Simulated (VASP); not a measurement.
Wanted: the native input for a VASP 6.6.1 run.

- Task: single point
- Functional: LDA
- Potentials or basis: VASP PAW LDA potentials, release 64 (Si)
- Cutoff: 520 eV
- k mesh: 12 × 12 × 6
- Occupations: gaussian, width 0.03 eV
- Spin: no spin polarisation
- Dipole correction: no
- Further INCAR settings: ALGO = Normal; EDIFF = 1e-06; NBANDS = 16

The structure of Si lies in POSCAR:

```
Si
1.0
    3.8019754738      0.0000000000      0.0000000000
   -1.9009877369      3.2926073448      0.0000000000
    0.0000000000      0.0000000000      6.2891202194
Si
4
Direct
    0.3333333333      0.6666666667      0.1202750033
    0.6666666667      0.3333333333      0.5630332926
    0.3333333333      0.6666666667      0.4369667074
    0.6666666667      0.3333333333      0.9369667074
```

This cell differs from its parent crystal: atom 1 (Si) moved +0.360 Å along Cartesian [0 0 1].

One way to write it, as run:

INCAR

```
SYSTEM = Si
PREC = Accurate ; ENCUT = 520
EDIFF = 1E-6 ; ISMEAR = 0
SIGMA = 0.03 ; LREAL = .FALSE.
LASPH = .TRUE. ; NELM = 80
ALGO = Normal ; ISIF = 2
LWAVE = .FALSE. ; LCHARG = .FALSE.
NBANDS = 16
```

KPOINTS

```
regular mesh
0
G
  12 12 6
  0 0 0
```

Potentials or basis: VASP PAW LDA potentials, release 64 (Si).

The run is started by

```bash
$ cat potpaw_LDA.64/Si/POTCAR > POTCAR
$ mpirun -np 1 vasp_std > vasp.out
```

It gave:

| Property | Result |
| --- | --- |
| Pressure | 3.7 GPa |
| Largest force | 8.407 eV/Å |
| Band gap on the k mesh | zero (band 8 reaches 6.93 eV, above the bottom of band 9 at 6.22 eV) |

Caveat: the cell differs from its parent crystal (atom 1 (Si) moved +0.360 Å along Cartesian [0 0 1]); forces of over 1 eV/Å act on the atoms, so gaps and moduli don't describe the material at rest.

It took 66 s on 1 thread of AMD EPYC 9R45 (Zen 5), with other jobs on the host, peak memory 0.17 GiB.
